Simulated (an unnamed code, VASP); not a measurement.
# BAs: VASP beside the unnamed code

One calculation is typed for both programs; each brings its own data sets. How far apart do they land? The cell is taken from a series of runs on this material, whose earlier steps may have relaxed, scaled, displaced or heated it; both programs get it as it stands.

Method: plane waves, with VASP 6.6.1 beside it; LDA, in the unnamed code.

**1. Set-up**

The structure is cubic, space group F-43m (No. 216). Conventional cell: a = 4.732 Å, b = 4.732 Å, c = 4.732 Å, α = 90.00°, β = 90.00°, γ = 90.00°. B has 4 As at 2.05 Å nearest. Nearest to As lie 4 B at 2.05 Å. Farther neighbours are not listed.

**2. The unnamed code: zone-centre phonons, LDA**

The unnamed code runs on its PAW soft_1 files.

Second derivatives magnify differences that forces hide, and they need a tight electronic threshold.

Input file input.yaml:

```yaml
crystal:
  lattice:
    - [0.0, 2.3658309556, 2.3658309556]
    - [2.3658309556, 0.0, 2.3658309556]
    - [2.3658309556, 2.3658309556, 0.0]
  atoms:
    - { symbol: B, position: [0.0, 0.0, 0.0] }
    - { symbol: As, position: [0.75, 0.75, 0.75] }
total_charge: 0.026484
kpoints:
  mp_grid: { grid: [29, 29, 29] }
hamiltonian:
  xc: lda
  pseudopotentials: { kind: paw, paw: { folder: soft_1 }, xc_functional: pbe }
scf:
  occupations: { method: fermi_dirac, width: 0.03 }
output:
  eigenvalues: true
phonons:
  method: dfpt
```

On the command line:

```sh
$ dft run input.yaml --threads 8 --pin off --max-ram 16384MiB --backend cpu --events-out ev --progress --plain --runs-dir out
```

Numbers of over 12 decimals in the logs are rounded to 6 here.

The program printed:

```text
zone centre: on kpoints.mp_grid the ground state, and the responses unless they are solved on pairs of k-points, stand on 1800 of the mesh's 24389 k-points, reduced under 8 symmetry operations, with k and −k counted as one. Each operation leaves every solved displacement unchanged or reverses it
Engine: dft, aarch64-unknown-linux-gnu
Pseudopotentials: kind: paw
Pseudopotential: B, paw, valence charge 3, recommended cutoff 420 eV (normal), soft_1/B.paw
Pseudopotential: As, paw, valence charge 15, recommended cutoff 420 eV (normal), soft_1/As.paw
Functional definition: SPW92
  exchange = slater_x
  correlation = pw_c
Crystal: 2 atoms, lattice volume = 26.484 Å³
Basis set: ecut = 420 eV, 531 PW (Γ), exchange–correlation on 48×48×48 points (8 copies of the dense FFT grid, shifted against one another)
Bands: 13, of which v1, the nominal top of the filled ones, is band 9 counted from 1 (8 counted from 0)
Symmetry: 24 space group operations
k-points: 1800 of 24389 (irreducible under 8 space group operations, time reversal used)
Non-local potential: B, projectors of the file, l = 0: 2, l = 1: 2, l = 2: 1
Non-local potential: As, projectors of the file, l = 0: 2, l = 1: 2, l = 2: 3, l = 3: 1
PAW form: soft (Blöchl's): semilocal exchange-correlation on the pseudo side does not see the compensation charge
PAW frozen core: B, regenerated for the run's functional, and the local potential with it (the file was generated under x = pbe(κ = 0.804, μ = 0.219515), c = pbe(β = 0.066725))
PAW frozen core: As, regenerated for the run's functional, and the local potential with it (the file was generated under x = pbe(κ = 0.804, μ = 0.219515), c = pbe(β = 0.066725))
PAW one-centre angular grid: B, 110 points (default); XC on 64 Gauss nodes
PAW one-centre angular grid: As, 590 points (default); XC on 64 Gauss nodes
Initial density: superposition of atomic densities (chi_scale 0.1, normalization cell, long waves kept (reshape's long-wave potential 0.00 eV rms))
Initial wavefunctions: pseudopotential atomic-orbital guess
Functional: x = slater, c = lda
SCF iter   1: F=—  HF=-4924.494212 eV  |F-HF|=—  |Δ(HF+E_count)|=         —  Δρ=7.71e-2  dr2=2.00e0  ethr=3.10e-3  ⟨swp⟩=5.9  Hψ=134521  notcnv=0
preconditioner: auto → none  [metal: Δε(μ)=0.021 eV  Ē_g=12.669 eV  σ=0.030 eV  W_gap=0.18  n_scr=8 (ndim 8)  ℏωp=20.4 eV  f_vac=0.000  D(μ)=0.12/eV (n_scr^D=0)  sad-step TF]
SCF iter   2: F=—  HF=-4924.024256 eV  |F-HF|=—  |Δ(HF+E_count)|=   4.70e-1  Δρ=4.13e-2  dr2=5.71e-1  ethr=3.10e-3  ⟨swp⟩=2.0  Hψ=45258  notcnv=0
SCF iter   3: F=—  HF=-4923.829457 eV  |F-HF|=—  |Δ(HF+E_count)|=   1.95e-1  Δρ=8.26e-3  dr2=2.57e-2  ethr=3.10e-3  ⟨swp⟩=2.8  Hψ=38714  notcnv=0
SCF iter   4: F=—  HF=-4923.817868 eV  |F-HF|=—  |Δ(HF+E_count)|=   1.16e-2  Δρ=1.49e-3  dr2=3.77e-4  ethr=1.43e-4  ⟨swp⟩=2.6  Hψ=48699  notcnv=0
SCF iter   5: F=—  HF=-4923.817708 eV  |F-HF|=—  |Δ(HF+E_count)|=   1.60e-4  Δρ=6.11e-4  dr2=4.52e-5  ethr=2.10e-6  ⟨swp⟩=2.1  Hψ=40850  notcnv=0
SCF iter   6: F=—  HF=-4923.817737 eV  |F-HF|=—  |Δ(HF+E_count)|=   2.85e-5  Δρ=4.29e-5  dr2=3.35e-7  ethr=2.52e-7  ⟨swp⟩=1.4  Hψ=25260  notcnv=0
SCF iter   7: F=—  HF=-4923.817737 eV  |F-HF|=—  |Δ(HF+E_count)|=   7.49e-8  Δρ=5.83e-6  dr2=3.32e-9  ethr=1.86e-9  ⟨swp⟩=2.0  Hψ=38135  notcnv=0
SCF iter   8: F=—  HF=-4923.817737 eV  |F-HF|=—  |Δ(HF+E_count)|=   1.42e-9  Δρ=2.83e-7  dr2=1.91e-11  ethr=1.85e-11  ⟨swp⟩=2.8  Hψ=39679  notcnv=0
SCF iter   9: F=-4923.817737 eV  HF=-4923.817737 eV  |F-HF|=2.73e-12  |Δ(HF+E_count)|=  2.18e-11  Δρ=6.41e-8  dr2=6.56e-13  ethr=1.00e-12  ⟨swp⟩=5.1  Hψ=96735  notcnv=0
SCF 1 converged in 9 iterations: F = -4923.817737 eV  dr2 = 6.56e-13
  greatest PAW one-centre occupation: 0.999 electrons in one spin orbital (limit 2), on the As atom at site 1 (counted from 0), in its partial waves of l = 2
DFPT response loops at Γ: preconditioner auto → Kerker (q_TF=auto, 2.558 Å⁻¹) (partly filled bands, converged f_vac=0.000); β = 1.00, the filter's whole step (`scf.mixing.beta` (0.50) is not read by the response loops under this deck's `scf.mixing.preconditioner`; to damp them name `kerker` or `kerker_dos`, under which they read `scf.mixing.beta`, and type it under 1.00, their step now; both keys bind the ground state too); Broyden in place of MSR1
SCF converged after 9 iterations
Free energy (F): -4923.817737 eV
Harris-Foulkes:  -4923.817737 eV  (|F-HF|=2.73e-12)
Internal energy: -4923.817420 eV  (E = F + TS)
E sigma→0 (E₀):  -4923.817578 eV
Entropy (-TS):   -0.000316 eV (-0.158 meV/atom)
Fermi energy:    10.528156 eV
--- Per-component energies (eV) ---
  E_band       = -217.788953
  E_kinetic    = 148.026745
  E_local      = -1936.258070  (includes V_loc(G=0)·N_el)
  E_nonlocal   = -380.014136
  E_hartree    = 1093.091469
  E_xc         = -103.161612
  E_vxc        = -112.957747  (∫ρ·V_xc dr)
  E_paw        = -2005.311757  (= ΣΔE_a)
  E_vpaw       = -122.768687  (= ΣTr[D̂ρ^β])
  E_aug_tail   = -0.000004  (compensation charges beyond the density's cutoff)
  E_ewald      = -1742.311120
  E_core_change = 2.121063  (= ΣΔE_core)
  E_smearing   = -0.000316  (= −TS)
  E_closure    = 0.000000  (closes the sum)
  E_deformation_potential = 0.461982  (in the stress; not in F)
  Σ components = -4923.817737   (vs F -4923.817737, Δ=0.00e0)
--- Band table (eV; the first three rows and the last of 1800) ---
  k-point 0: bands = [... 5 lower, -4.7894, 10.8531, 10.8531, 10.8531, 14.1526, 14.1526, 14.1526, 15.8650]
  k-point 1: bands = [... 5 lower, -4.7694, 10.6405, 10.8108, 10.8108, 14.2078, 14.2078, 14.2128, 15.9683]
  k-point 2: bands = [... 5 lower, -4.7095, 10.0963, 10.6938, 10.6938, 14.3066, 14.3614, 14.3614, 16.2733]
  k-point 1799: bands = [... 5 lower, -0.3765, 2.8101, 5.1456, 5.5801, 16.0144, 16.8086, 17.6055, 18.2783]
--- Phonons (Γ-DFPT): 2 representative perturbations + reference, on 1800 of 24389 k-points (Σ response iterations 6) ---
  k mesh reduced under 8 symmetry operations, with k and −k counted as one. Each operation leaves every solved displacement unchanged or reverses it
  ASR residual: 3.547e-5 → 0.000e0 eV/Å²; symmetrization residual: 4.462e-7 eV/Å²
  ASR residual per site (eV/Å²): 3.55e-5 8.58e-8
  Γ frequencies (cm⁻¹): 0.00 0.00 0.00 646.14 646.14 646.14
  non-analytic LO–TO correction: not included (Born effective charges unavailable; polar crystals: no LO–TO splitting at Γ)
```

The job ended after 51 s (8 threads of Arm Neoverse N1, shared host; peak memory 2 GiB).

**3. VASP: zone-centre phonons, LDA**

The same cell, functional (in two slightly different forms), mesh and smearing now go to VASP, with its own data sets.

Lines of VASP's logs that name or quote its potential files are left out.

Input file INCAR:

```
SYSTEM = BAs
PREC = Accurate
ENCUT = 500
EDIFF = 1E-08
NELM = 120
ISMEAR = -1
SIGMA = 0.03
LREAL = .FALSE.
ALGO = Normal
GGA = PW92
NELECT = 7.973516
NBANDS = 9
LORBIT = 11
LWAVE = .FALSE.
LCHARG = .FALSE.
ISIF = 2
IBRION = 8
LASPH = .TRUE.
GGA_COMPAT = .FALSE.
KPAR = 2
```

Input file POSCAR:

```
BAs
1.0
    0.0000000000      2.3658309556      2.3658309556
    2.3658309556      0.0000000000      2.3658309556
    2.3658309556      2.3658309556      0.0000000000
B As
1 1
Direct
    0.0000000000      0.0000000000      0.0000000000
    0.7500000000      0.7500000000      0.7500000000
```

Input file KPOINTS:

```
Automatic mesh
0
Gamma
29 29 29
0 0 0
```

PAW data sets: B and As (LDA family, release 64).

On the command line:

```sh
$ mpirun -np 2 vasp_std
```

The program printed:

```text
[banner, memory and clock lines left out]
running    2 mpi-ranks, on    1 nodes
 distrk:  each k-point on    1 cores,    2 groups
 distr:  one band on    1 cores,    1 groups

 POSCAR found type information on POSCAR B As
 POSCAR found :  2 types and       2 ions
|                                                                             |
|               ----> ADVICE to this user running VASP <----                  |
|                                                                             |
|     You enforced a specific xc type in the INCAR file but a different       |
|     [... a line on the potential file left out ...]
|     I HOPE YOU KNOW WHAT YOU ARE DOING!                                     |
|                                                                             |

 LDA part: xc-table for (Slater(with rela. corr.)+PW92), standard interpolation
 POSCAR, INCAR and KPOINTS ok, starting setup
 FFT: planning ... GRIDC
 FFT: planning ... GRID_SOFT
 FFT: planning ... GRID
 WAVECAR not read
 entering main loop
       N       E                     dE             d eps       ncg     rms          rms(c)
DAV:   1     0.108331485757E+02    0.10833E+02   -0.32209E+03 12256   0.653E+02
DAV:   2    -0.133129044799E+02   -0.24146E+02   -0.23131E+02 18050   0.108E+02
DAV:   3    -0.138501228724E+02   -0.53722E+00   -0.53515E+00 14217   0.175E+01
DAV:   4    -0.138517352695E+02   -0.16124E-02   -0.16122E-02 15539   0.971E-01
DAV:   5    -0.138517372394E+02   -0.19699E-05   -0.19704E-05 13869   0.310E-02BRMIX: very serious problems
 the old and the new charge density differ
 old charge density:     8.00000 new    7.97352
BRMIX: very serious problems
 the old and the new charge density differ
 old charge density:     8.00000 new    7.97352
    0.518E+00
DAV:   6    -0.131923185643E+02    0.65942E+00   -0.18331E+00 12851   0.650E+00    0.247E+00
DAV:   7    -0.131072472111E+02    0.85071E-01   -0.22665E-01 15954   0.274E+00    0.878E-01
DAV:   8    -0.130941565817E+02    0.13091E-01   -0.25959E-02 13369   0.945E-01    0.110E-01
DAV:   9    -0.130941625850E+02   -0.60033E-05   -0.68544E-04 14048   0.192E-01    0.577E-02
DAV:  10    -0.130941690121E+02   -0.64271E-05   -0.98670E-05 12779   0.615E-02    0.150E-02
DAV:  11    -0.130941701386E+02   -0.11265E-05   -0.14168E-06 15412   0.108E-02    0.131E-02
DAV:  12    -0.130941699660E+02    0.17255E-06   -0.88410E-07 13053   0.438E-03    0.184E-03
DAV:  13    -0.130941699693E+02   -0.32950E-08   -0.24748E-08 12886   0.139E-03
   1 F= -.13094170E+02 E0= -.13094012E+02  d E =-.316492E-03
 Linear response reoptimize wavefunctions to high precision
DAV:   1    -0.130941699686E+02    0.75090E-09   -0.53419E-09 13152   0.380E-04
DAV:   2    -0.130941699686E+02   -0.10800E-10   -0.11689E-10  6451   0.990E-05
 Linear response DOF=           2
 Linear response progress:
  Degree of freedom:   1/  2
       N       E                     dE             d eps       ncg     rms          rms(c)
RMM:   1    -0.437535733137E-01   -0.43754E-01    0.15197E-03143283   0.121E+00
RMM:   2    -0.411561532736E-01    0.25974E-02   -0.10265E-03 95732   0.241E-01    0.113E-01
RMM:   3    -0.412087419936E-01   -0.52589E-04   -0.18786E-04 97839   0.892E-02    0.583E-02
RMM:   4    -0.415654663548E-01   -0.35672E-03   -0.17477E-04 94714   0.821E-02    0.769E-03
RMM:   5    -0.415416008321E-01    0.23866E-04    0.31803E-07102104   0.874E-03    0.736E-04
RMM:   6    -0.415407437703E-01    0.85706E-06   -0.16460E-08100890   0.669E-04    0.287E-04
RMM:   7    -0.415400791458E-01    0.66462E-06    0.91271E-09103357   0.255E-04    0.406E-05
RMM:   8    -0.415402718814E-01   -0.19274E-06    0.58217E-09103682   0.466E-05    0.130E-05
RMM:   9    -0.415402387354E-01    0.33146E-07   -0.73225E-10107977   0.217E-05    0.192E-06
RMM:  10    -0.415402382016E-01    0.53382E-09    0.11342E-08 94647   0.897E-06    0.709E-07
 first order change of Fermi-energy   0.55226E-04
 force on displaced ion       1 direction 1 : -14.727   0.000   0.000
 Linear response progress:
  Degree of freedom:   2/  2
       N       E                     dE             d eps       ncg     rms          rms(c)
RMM:   1    -0.399029666552E-01   -0.39903E-01    0.29953E-02146472   0.127E+00
RMM:   2    -0.379105659485E-01    0.19924E-02   -0.11054E-03 97333   0.241E-01    0.105E-01
RMM:   3    -0.378511604747E-01    0.59405E-04   -0.31599E-05100815   0.330E-02    0.614E-02
RMM:   4    -0.379885404152E-01   -0.13738E-03   -0.27585E-05 97687   0.346E-02    0.359E-03
RMM:   5    -0.379698007040E-01    0.18740E-04   -0.11931E-06103864   0.411E-03    0.100E-03
RMM:   6    -0.379656113619E-01    0.41893E-05    0.41883E-08104318   0.548E-04    0.397E-04
RMM:   7    -0.379642945276E-01    0.13168E-05    0.90197E-08105133   0.246E-04    0.234E-05
RMM:   8    -0.379642296860E-01    0.64842E-07   -0.62073E-08107194   0.327E-05    0.153E-05
RMM:   9    -0.379642356736E-01   -0.59876E-08   -0.35907E-08109700   0.138E-05    0.790E-07
 first order change of Fermi-energy   0.37046E-04
 force on displaced ion       2 direction 1 : -14.728  -0.000  -0.000
 Linear response finished
```

Parts of OUTCAR (step 3):

```text
NELECT = 7.973516

 ion  position               nearest neighbor table
   1  0.000  0.000  0.000-   2 2.05   2 2.05   2 2.05   2 2.05
   2  0.750  0.750  0.750-   1 2.05   1 2.05   1 2.05   1 2.05

  LATTYP: Found a face centered cubic cell.
 ALAT       =     4.7316619112

 Subroutine GETGRP returns: Found 24 space group operations
 (whereof 24 operations were pure point group operations)

The static configuration has the point symmetry T_d .

 Found    680 irreducible k-points:

   k-points           NKPTS =    680   k-points in BZ     NKDIM =    680   number of bands    NBANDS=      9

   dimension x,y,z NGX =    24 NGY =   24 NGZ =   24
   dimension x,y,z NGXF=    48 NGYF=   48 NGZF=   48

   ENCUT  =  500.0 eV  36.75 Ry    6.06 a.u.   6.10  6.10  6.10*2*pi/ulx,y,z

 k-points in reciprocal lattice and weights: Automatic mesh
   0.00000000  0.00000000  0.00000000       0.000
   0.03448276  0.00000000  0.00000000       0.000
   0.06896552  0.00000000  0.00000000       0.000
   0.10344828  0.00000000  0.00000000       0.000
   0.13793103  0.00000000  0.00000000       0.000
   0.17241379  0.00000000  0.00000000       0.000
   0.20689655  0.00000000  0.00000000       0.000
   0.24137931  0.00000000  0.00000000       0.000
   0.27586207  0.00000000  0.00000000       0.000
[...]
-0.27586207  0.48275862  0.20689655       0.001
  -0.27586207  0.48275862  0.24137931       0.001

 average (electrostatic) potential at core
       1 -31.6208       2 -51.7237

  Total       -0.1586405     -0.1586405     -0.1586405     -0.0000000     -0.0000000     -0.0000000
  in kB       -9.5971771     -9.5971771     -9.5971771     -0.0000000     -0.0000000     -0.0000000
  external PRESSURE =      -9.5971771 kB  Pullay stress =       0.0000000 kB

  energy-cutoff  :      500.00
  volume of cell :       26.48
      direct lattice vectors                 reciprocal lattice vectors
     0.000000000  2.365830956  2.365830956    -0.211342234  0.211342234  0.211342234
     2.365830956  0.000000000  2.365830956     0.211342234 -0.211342234  0.211342234
     2.365830956  2.365830956  0.000000000     0.211342234  0.211342234 -0.211342234

 POSITION                                       TOTAL-FORCE (eV/Angst)
 -----------------------------------------------------------------------------------
      0.00000      0.00000      0.00000         0.000000      0.000000      0.000000
      3.54875      3.54875      3.54875        -0.000000     -0.000000     -0.000000
 -----------------------------------------------------------------------------------
    total drift:                               -0.000000     -0.000000     -0.000000

 Eigenvectors and eigenvalues of the dynamical matrix
 ----------------------------------------------------

   1 f  =   19.518555 THz   122.638700 2PiTHz  651.068926 cm-1    80.722222 meV
             X         Y         Z           dx          dy          dz
      0.000000  0.000000  0.000000    -0.000000    0.000000   -0.934822
      3.548746  3.548746  3.548746    -0.000000    0.000000    0.355118

   2 f  =   19.518555 THz   122.638700 2PiTHz  651.068926 cm-1    80.722222 meV
             X         Y         Z           dx          dy          dz
      0.000000  0.000000  0.000000     0.934822    0.000000    0.000000
      3.548746  3.548746  3.548746    -0.355118    0.000000    0.000000

   3 f  =   19.518555 THz   122.638700 2PiTHz  651.068926 cm-1    80.722222 meV
             X         Y         Z           dx          dy          dz
      0.000000  0.000000  0.000000    -0.000000    0.934822    0.000000
      3.548746  3.548746  3.548746    -0.000000   -0.355118    0.000000

   4 f/i=    0.000232 THz     0.001461 2PiTHz    0.007755 cm-1     0.000962 meV
             X         Y         Z           dx          dy          dz
      0.000000  0.000000  0.000000     0.068621   -0.066789    0.341964
      3.548746  3.548746  3.548746     0.180640   -0.175817    0.900194

   5 f/i=    0.000232 THz     0.001461 2PiTHz    0.007755 cm-1     0.000962 meV
             X         Y         Z           dx          dy          dz
      0.000000  0.000000  0.000000    -0.145455    0.311218    0.089972
      3.548746  3.548746  3.548746    -0.382900    0.819258    0.236845

   6 f/i=    0.000232 THz     0.001461 2PiTHz    0.007755 cm-1     0.000962 meV
             X         Y         Z           dx          dy          dz
      0.000000  0.000000  0.000000     0.316611    0.157453   -0.032781
      3.548746  3.548746  3.548746     0.833456    0.414483   -0.086295

 ELASTIC MODULI CONTR FROM IONIC RELAXATION (kBar)
 Direction    XX          YY          ZZ          XY          YZ          ZX
 --------------------------------------------------------------------------------
 XX          -0.0000      0.0000      0.0000      0.0000     -0.0000      0.0000
 YY           0.0000     -0.0000     -0.0000      0.0000      0.0000      0.0000
 ZZ           0.0000     -0.0000     -0.0000     -0.0000      0.0000      0.0000
 XY           0.0000      0.0000     -0.0000   -276.4104      0.0000      0.0000
 YZ          -0.0000      0.0000      0.0000      0.0000   -276.4104     -0.0000
 ZX           0.0000      0.0000      0.0000      0.0000     -0.0000   -276.4104
 --------------------------------------------------------------------------------
```

The cell is charged against a uniform background.

**4. Differences**

Known differences besides the potentials themselves: the cutoff is 420 eV in the unnamed code and 500 eV in VASP; VASP's log shows a relativistic correction to its local exchange, the unnamed code's none. Total energies have different zeros and are not compared.

The two programs side by side:

| quantity | unnamed code | VASP | difference |
| --- | --- | --- | --- |
| optical mode 1 to 3 (cm⁻¹) | 646.1 | 651.1 | -0.76 % |

Modes are paired by rising frequency, not by their patterns, so a pair may set unlike modes beside each other; they are those without the splitting of longitudinal modes. The cell carries a charge of +0.026484 e against a uniform background, so its pressure also hangs on how the neutralising background is counted, and in a defect's cell a gap may be the spacing between its levels.

**5. Results**

```
r.m.s. difference of the optical zone-centre modes, each program's sorted by frequency (zone-centre phonons, LDA) : 4.9 cm⁻¹
difference in optical mode 1 to 3 (zone-centre phonons, LDA)                                                      : -0.8 %
```

In words: The r.m.s. difference of the optical zone-centre modes, each program's sorted by frequency is 4.9 cm⁻¹ (zone-centre phonons, LDA). The data sets hold unlike numbers of valence electrons (17.9735 in the unnamed code and 7.9735 in VASP), so part of the differences may come from the potentials. Among the rows given in per cent, the largest difference of the zone-centre phonons, LDA pair is in optical mode 1 to 3, -0.8 %. How closely two codes agree says nothing of how well the functional describes the real material.

[Lines on the potential files, build, host, timing and source positions are cut from VASP's logs without a mark.]

[Logs are printed without paths, hosts, clocks, repeated set-up lines and the standing remarks that a program may print on its own settings, such as how far it seeks lower states.]

[Hosts, paths, dates, database ids (printed as entryN), source tags and the programs' standing remarks are cut or masked in the printed files.]

[VASP runs that did not converge can be left out without a line of their own.]
